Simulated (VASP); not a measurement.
# Cs2InAsF6 (Fm-3m) in VASP: single point with r2SCAN

Aim: the single point of Cs2InAsF6 with r2SCAN.

All numbers are computed with VASP 6.6.1; they aren't measurements. Logs are shortened: lines on timing, memory, paths and dates and some standing lists are left out, and cuts for length are marked.

**1. The cell of the first run**

Symmetry: Fm-3m, No. 225, cubic system. Conventional cell: a = 9.506 Å, b = 9.506 Å, c = 9.506 Å, α = 90.00°, β = 90.00°, γ = 90.00°. Within 4.4 Å of Cs (site symmetry -43m) lie 12 F at 3.37 Å and 4 In at 4.12 Å and 4 As at 4.12 Å. Within 3.5 Å of In (site symmetry m-3m) lie 6 F at 2.67 Å. As (site symmetry m-3m) has 6 F at 2.08 Å within 2.8 Å. F (site symmetry 4mm) has 1 As at 2.08 Å and 1 In at 2.67 Å within 2.8 Å.

**2. Single point, r2SCAN**

Contents of POSCAR:

```
Cs2InAsF6
1.0
    0.0000000000      4.7531000000      4.7531000000
    4.7531000000      0.0000000000      4.7531000000
    4.7531000000      4.7531000000      0.0000000000
Cs In As F
2 1 1 6
Direct
    0.7500000000      0.7500000000      0.7500000000
    0.2500000000      0.2500000000      0.2500000000
    0.5000000000      0.5000000000      0.5000000000
    0.0000000000      0.0000000000      0.0000000000
    0.7807000000      0.2193000000      0.2193000000
    0.2193000000      0.2193000000      0.7807000000
    0.2193000000      0.7807000000      0.7807000000
    0.2193000000      0.7807000000      0.2193000000
    0.7807000000      0.2193000000      0.7807000000
    0.7807000000      0.7807000000      0.2193000000
```

Contents of INCAR.step1:

```
PREC = Accurate
ENCUT = 520
ISMEAR = 0
SIGMA = 0.01
LREAL = False
LASPH = True
NELM = 60
NBANDS = 50
GGA = PE
ALGO = Normal
EDIFF = 1E-4
LWAVE = True
LCHARG = False
```

Contents of INCAR.step2:

```
PREC = Accurate
ENCUT = 520
EDIFF = 1E-7
ISMEAR = 0
SIGMA = 0.01
LREAL = False
LASPH = True
NELM = 60
ALGO = Normal
ISIF = 2
LWAVE = False
LCHARG = False
METAGGA = R2SCAN
LMIXTAU = True
NBANDS = 50
ISTART = 1
```

Contents of KPOINTS:

```
Automatic mesh
0
Gamma
  4 4 4
```

Potentials or basis: VASP PAW PBE potentials, release 64 (Cs_sv, In_d, As, F).

Launch:

```bash
$ cat potpaw_PBE.64/Cs_sv/POTCAR potpaw_PBE.64/In_d/POTCAR potpaw_PBE.64/As/POTCAR potpaw_PBE.64/F/POTCAR > POTCAR
$ cp INCAR.step1 INCAR
$ mpirun -np 1 vasp_std > vasp.out
$ cp INCAR.step2 INCAR
$ mpirun -np 1 vasp_std > vasp.out
```

OUTCAR:

```text
PREC = Accurate
   ENCUT = 520
   EDIFF = 1E-7
   ISMEAR = 0
   LREAL = False
   LASPH = True
   NELM = 60
   ISIF = 2
   METAGGA = R2SCAN
   ISTART = 1

 ion  position               nearest neighbor table
   1  0.750  0.750  0.750-
   2  0.250  0.250  0.250-
   3  0.500  0.500  0.500-   5 2.67   6 2.67   7 2.67   8 2.67   9 2.67  10 2.67
   4  0.000  0.000  0.000-   5 2.08   6 2.08   7 2.08   8 2.08   9 2.08  10 2.08
   5  0.781  0.219  0.219-   4 2.08   3 2.67
   6  0.219  0.219  0.781-   4 2.08   3 2.67
   7  0.219  0.781  0.781-   4 2.08   3 2.67
   8  0.219  0.781  0.219-   4 2.08   3 2.67
   9  0.781  0.219  0.781-   4 2.08   3 2.67
  10  0.781  0.781  0.219-   4 2.08   3 2.67

  LATTYP: Found a face centered cubic cell.
 ALAT       =     9.5062000000

  Lattice vectors:

 A1 = (   0.0000000000,   4.7531000000,   4.7531000000)
 A2 = (   4.7531000000,   0.0000000000,   4.7531000000)
 A3 = (   4.7531000000,   4.7531000000,   0.0000000000)

Analysis of symmetry for initial positions (statically):
=====================================================================
 Subroutine PRICEL returns:
 Original cell was already a primitive cell.

 Routine SETGRP: Setting up the symmetry group for a
 face centered cubic supercell.

 Subroutine GETGRP returns: Found 48 space group operations
 (whereof 48 operations were pure point group operations)
 out of a pool of 48 trial point group operations.

The static configuration has the point symmetry O_h .

Analysis of symmetry for dynamics (positions and initial velocities):
=====================================================================
 Subroutine PRICEL returns:
 Original cell was already a primitive cell.

 Routine SETGRP: Setting up the symmetry group for a
 face centered cubic supercell.

 Subroutine GETGRP returns: Found 48 space group operations
 (whereof 48 operations were pure point group operations)
 out of a pool of 48 trial point group operations.

The dynamic configuration has the point symmetry O_h .

 Subroutine INISYM returns: Found 48 space group operations
 (whereof 48 operations are pure point group operations),
 and found     1 'primitive' translations

----------------------------------------------------------------------------------------

                                     Primitive cell

  volume of cell :     214.7637

  direct lattice vectors                    reciprocal lattice vectors
     0.000000000  4.753100000  4.753100000    -0.105194505  0.105194505  0.105194505
     4.753100000  0.000000000  4.753100000     0.105194505 -0.105194505  0.105194505
     4.753100000  4.753100000  0.000000000     0.105194505  0.105194505 -0.105194505

  length of vectors
     6.721898483  6.721898483  6.721898483     0.182202227  0.182202227  0.182202227

  position of ions in fractional coordinates (direct lattice)
     0.750000000  0.750000000  0.750000000
     0.250000000  0.250000000  0.250000000
     0.500000000  0.500000000  0.500000000
     0.000000000  0.000000000  0.000000000
     0.780700000  0.219300000  0.219300000
     0.219300000  0.219300000  0.780700000
     0.219300000  0.780700000  0.780700000
     0.219300000  0.780700000  0.219300000
     0.780700000  0.219300000  0.780700000
     0.780700000  0.780700000  0.219300000

  ion indices of the primitive-cell ions
   primitive index   ion index
                 1           1
                 2           2
                 3           3
                 4           4
                 5           5
                 6           6
                 7           7
                 8           8
                 9           9
                10          10

----------------------------------------------------------------------------------------

 KPOINTS: Automatic mesh

Automatic generation of k-mesh.
 Grid dimensions read from file:
 generate k-points for:    4    4    4

 Generating k-lattice:

  Cartesian coordinates                     Fractional coordinates (reciprocal lattice)
    -0.026298626  0.026298626  0.026298626     0.250000000  0.000000000  0.000000000
     0.026298626 -0.026298626  0.026298626     0.000000000  0.250000000  0.000000000
     0.026298626  0.026298626 -0.026298626     0.000000000  0.000000000  0.250000000

  Length of vectors
     0.045550557  0.045550557  0.045550557

  Shift w.r.t. Gamma in fractional coordinates (k-lattice)
     0.000000000  0.000000000  0.000000000

 Subroutine IBZKPT returns following result:
 ===========================================

 Found      8 irreducible k-points:

 Following reciprocal coordinates:
            Coordinates               Weight
  0.000000  0.000000  0.000000      1.000000
  0.250000  0.000000  0.000000      8.000000
  0.500000  0.000000  0.000000      4.000000
  0.250000  0.250000  0.000000      6.000000
  0.500000  0.250000  0.000000     24.000000
 -0.250000  0.250000  0.000000     12.000000
  0.500000  0.500000  0.000000      3.000000
 -0.250000  0.500000  0.250000      6.000000
   k-points           NKPTS =      8   k-points in BZ     NKDIM =      8   number of bands    NBANDS=     50
   number of dos      NEDOS =    301   number of ions     NIONS =     10
   total plane-waves  NPLWV = 125000
   dimension x,y,z NGX =    50 NGY =   50 NGZ =   50
   dimension x,y,z NGXF=   100 NGYF=  100 NGZF=  100
   ions per type =               2   1   1   6
   NGX,Y,Z   is equivalent  to a cutoff of  12.37, 12.37, 12.37 a.u.
   NGXF,Y,Z  is equivalent  to a cutoff of  24.73, 24.73, 24.73 a.u.
 SYSTEM =  unknown system
   PREC   = accura    normal or accurate (medium, high low for compatibility)
   ISTART =      1    job   : 0-new  1-cont  2-samecut
   ICHARG =      0    charge: 1-file 2-atom 10-const
   ISPIN  =      1    spin polarized calculation?
   LNONCOLLINEAR =      F non collinear calculations
   LSORBIT =      F    spin-orbit coupling
   LASPH  =      T    aspherical Exc in radial PAW
   ENCUT  =  520.0 eV  38.22 Ry    6.18 a.u.  12.50 12.50 12.50*2*pi/ulx,y,z
   NELM   =     60;   NELMIN=  2; NELMDL=  0     # of ELM steps
   EDIFF  = 0.1E-06   stopping-criterion for ELM
   LREAL  =      F    real-space projection
   EDIFFG = 0.1E-05   stopping-criterion for IOM
   NSW    =      0    number of steps for IOM
   IBRION =     -1    ionic relax: 0-MD 1-quasi-New 2-CG
   NFREE  =      0    steps in history (QN), initial steepest desc. (CG)
   ISIF   =      2    stress and relaxation
   ISYM   =      2    0-nonsym 1-usesym 2-fastsym
   POTIM  = 0.5000    time-step for ionic-motion
   TEBEG  =    0.0;   TEEND  =   0.0 temperature during run
   PSTRESS=    0.0 pullay stress
   NELECT =      78.0000    total number of electrons
   NUPDOWN=      -1.0000    fix difference up-down
   EMIN   =  10.00;   EMAX   =-10.00  energy-range for DOS
   EFERMI =   0.00;   METHOD = LEGACY
   ISMEAR =     0;   SIGMA  =   0.01  broadening in eV -4-tet -1-fermi 0-gaus
   EFERMI_NEDOS =   21; number of points for ismear=-14 and -15
   IALGO  =     38    algorithm
   IMIX   =      4    mixing-type and parameters
     AMIX     =   0.40;   BMIX     =  1.00
     AMIX_MAG =   1.60;   BMIX_MAG =  1.00
  volume/ion in A,a.u.               =      21.48       144.93
  Fermi-wavevector in a.u.,A,eV,Ry     =   1.168027  2.207250 18.562241  1.364286
  Thomas-Fermi vector in A             =   2.304519
   LORBIT       =      0    0 simple, 1 ext, 2 COOP (PROOUT), +10 PAW based schemes
   METAGGA = R2SCAN    functional components
   LHFCALC =     F    Hartree Fock is set to
   AEXX    =    0.0000 exact exchange contribution
   IVDW    =     0    specifies the selected vdW correction
   LEPSILON=     F    determine dielectric tensor
   LRPA    =     F    only Hartree local field effects (RPA)
 non-spin polarized calculation
 Gauss-broadening in eV      SIGMA  =   0.01
  energy-cutoff  :      520.00
  volume of cell :      214.76
 maximum number of plane-waves:      5822
 NGX is ok and might be reduce to    50
   NGX = 25   NGY = 25   NGZ = 25

 number of electron      78.0000031 magnetization

 Free energy of the ion-electron system (eV)
  ---------------------------------------------------
  ext. energy  EPLUGINS =         0.00000000
  ---------------------------------------------------
  free energy    TOTEN  =      -130.06335765 eV

  energy without entropy =     -130.06335765  energy(sigma->0) =     -130.06335765

 E-fermi :   1.9184     XC(G=0):  -9.0052

 val. band max:        1.7992349436   @ k =   0.0000   0.0000   0.0000
 cond. band min:       4.1607754388   @ k =   0.0000   0.0000   0.0000
 fundamental gap:      2.3615404952
 Fermi energy:         1.9183613310

 k-point     1 :       0.0000    0.0000    0.0000
  band No.  band energies     occupation
      1     -23.1856      2.00000
      2     -22.7885      2.00000
      3     -22.7885      2.00000
      4     -22.7885      2.00000
      5     -22.6332      2.00000
      6     -22.6332      2.00000
[... 42 lines left out ...]
     49       8.8266      0.00000
     50       8.8266      0.00000

 k-point     2 :       0.2500    0.0000    0.0000
  band No.  band energies     occupation
      1     -23.1710      2.00000
      2     -22.8009      2.00000
      3     -22.7868      2.00000
      4     -22.7868      2.00000
      5     -22.6351      2.00000
      6     -22.6351      2.00000
[... 42 lines left out ...]
     49       8.7901      0.00000
     50       8.8072      0.00000

 k-point     3 :       0.5000    0.0000    0.0000
  band No.  band energies     occupation
      1     -23.1553      2.00000
      2     -22.8147      2.00000
      3     -22.7848      2.00000
      4     -22.7848      2.00000
      5     -22.6367      2.00000
      6     -22.6367      2.00000
[... 254 lines left out ...]
     49       8.7350      0.00000
     50       8.7351      0.00000

 k-point     8 :      -0.2500    0.5000    0.2500
  band No.  band energies     occupation
      1     -23.1486      2.00000
      2     -22.7946      2.00000
      3     -22.7937      2.00000
      4     -22.7937      2.00000
      5     -22.6478      2.00000
      6     -22.6351      2.00000
[... 42 lines left out ...]
     49       8.5678      0.00000
     50       8.5678      0.00000

------------------------ aborting loop because EDIFF is reached ----------------------------------------

  FORCE on cell =-STRESS in cart. coord.  units (eV):
  Direction    XX          YY          ZZ          XY          YZ          ZX
  --------------------------------------------------------------------------------------
  -------------------------------------------------------------------------------------
  Total       -2.8979818     -2.8979818     -2.8979818     -0.0000000      0.0000000     -0.0000000
  in kB      -21.6194869    -21.6194869    -21.6194869     -0.0000000      0.0000000     -0.0000000
  external PRESSURE =     -21.6194869 kB  Pullay stress =       0.0000000 kB

 VOLUME and BASIS-vectors are now :
 -----------------------------------------------------------------------------
  energy-cutoff  :      520.00
  volume of cell :      214.76
      direct lattice vectors                 reciprocal lattice vectors
     0.000000000  4.753100000  4.753100000    -0.105194505  0.105194505  0.105194505
     4.753100000  0.000000000  4.753100000     0.105194505 -0.105194505  0.105194505
     4.753100000  4.753100000  0.000000000     0.105194505  0.105194505 -0.105194505

 POSITION                                       TOTAL-FORCE (eV/Angst)
 -----------------------------------------------------------------------------------
      7.12965      7.12965      7.12965         0.000000      0.000000      0.000000
      2.37655      2.37655      2.37655        -0.000000      0.000000     -0.000000
      4.75310      4.75310      4.75310         0.000000      0.000000     -0.000000
      0.00000      0.00000      0.00000         0.000000      0.000000      0.000000
      2.08471      4.75310      4.75310        -0.152056      0.000000      0.000000
      4.75310      4.75310      2.08471         0.000000      0.000000     -0.152056
      7.42149      4.75310      4.75310         0.152056      0.000000      0.000000
      4.75310      2.08471      4.75310         0.000000     -0.152056      0.000000
      4.75310      7.42149      4.75310         0.000000      0.152056      0.000000
      4.75310      4.75310      7.42149         0.000000      0.000000      0.152056
 -----------------------------------------------------------------------------------
    total drift:                               -0.000000     -0.000000      0.000000

  FREE ENERGIE OF THE ION-ELECTRON SYSTEM (eV)
  ---------------------------------------------------
  free  energy   TOTEN  =      -130.0633576509 eV

  energy  without entropy=     -130.0633576509  energy(sigma->0) =     -130.06335765
```

Run time: 17 min. Hardware: 1 thread of AMD EPYC 7R43 (Zen 3), shared host; peak memory 0.38 GiB.

Results:

- Free energy: -130.0634 eV
- Pressure: -2.2 GPa
- Largest force: 0.152 eV/Å
- Band gap on the k mesh: 2.36 eV, direct

Forces on the atoms (eV/Å):
```
Cs   0.000  0.000  0.000
Cs   0.000  0.000  0.000
In   0.000  0.000  0.000
As   0.000  0.000  0.000
F   -0.152  0.000  0.000
F    0.000  0.000 -0.152
F    0.152  0.000  0.000
F    0.000 -0.152  0.000
F    0.000  0.152  0.000
F    0.000  0.000  0.152
```

Caveat: the PAW data sets were made with another functional, which shifts forces and pressure a little; spin-orbit coupling is left out, which moves the levels of the heavy elements.
